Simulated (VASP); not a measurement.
A run of VASP 6.6.1 is set up as follows.

INCAR

```
ALGO = Normal ; EDIFF = 1E-7
ENCUT = 520 ; GGA = PS
ISIF = 2 ; ISMEAR = 0
LASPH = T ; LCHARG = F
LREAL = F ; LWAVE = F
NBANDS = 35 ; NELM = 80
PREC = Accurate ; SIGMA = 0.05
```

File KPOINTS:

```
k-points
0
Gamma
  8 8 6
```

File POSCAR:

```
YBiO2F2
1.0
    3.8683998169      0.0000000000      0.0000000000
    0.0000000000      3.8683998169      0.0000000000
    0.0000000000      0.0000000000      5.5614907502
Bi F O Y
1 2 2 1
Direct
    0.5000000000      0.5000000000      0.5000000000
    0.0000000000      0.5000000000      0.2155393024
    0.5000000000      0.0000000000      0.7844606976
    0.0000000000      0.5000000000      0.7451596564
    0.5000000000      0.0000000000      0.2548403436
    0.0000000000      0.0000000000      0.0000000000
```

Potentials or basis: VASP PAW PBE potentials, release 64 (Bi_d, F, O, Y_sv).

Run with:

```console
$ cat potpaw_PBE.64/Bi_d/POTCAR potpaw_PBE.64/F/POTCAR potpaw_PBE.64/O/POTCAR potpaw_PBE.64/Y_sv/POTCAR > POTCAR
$ mpirun -np 1 vasp_std > vasp.out
```

Problem. Predict the largest force.

Solution. 0.016 eV/Å.

Problem. Predict the pressure.

Solution. -0.1 GPa.

Problem. Predict the band gap on the k mesh.

Solution. 2.17 eV (least direct gap 3.13 eV).

Forces in eV/Å, atoms in the order of the input:
```
Bi   0.000  0.000  0.000
F    0.000  0.000  0.002
F    0.000  0.000 -0.002
O    0.000  0.000  0.016
O    0.000  0.000 -0.016
Y    0.000  0.000  0.000
```

Caveat: the PAW data sets were made with another functional, which shifts forces and pressure a little; spin-orbit coupling is left out, which moves the levels of the heavy elements. A k mesh can miss the band edges.

Timing: the PBEsol single point behind this (6 atoms in its input) took 2.9 min (wall time) on one MPI rank of virtual AMD Turin. The host was shared, so the time is rough.
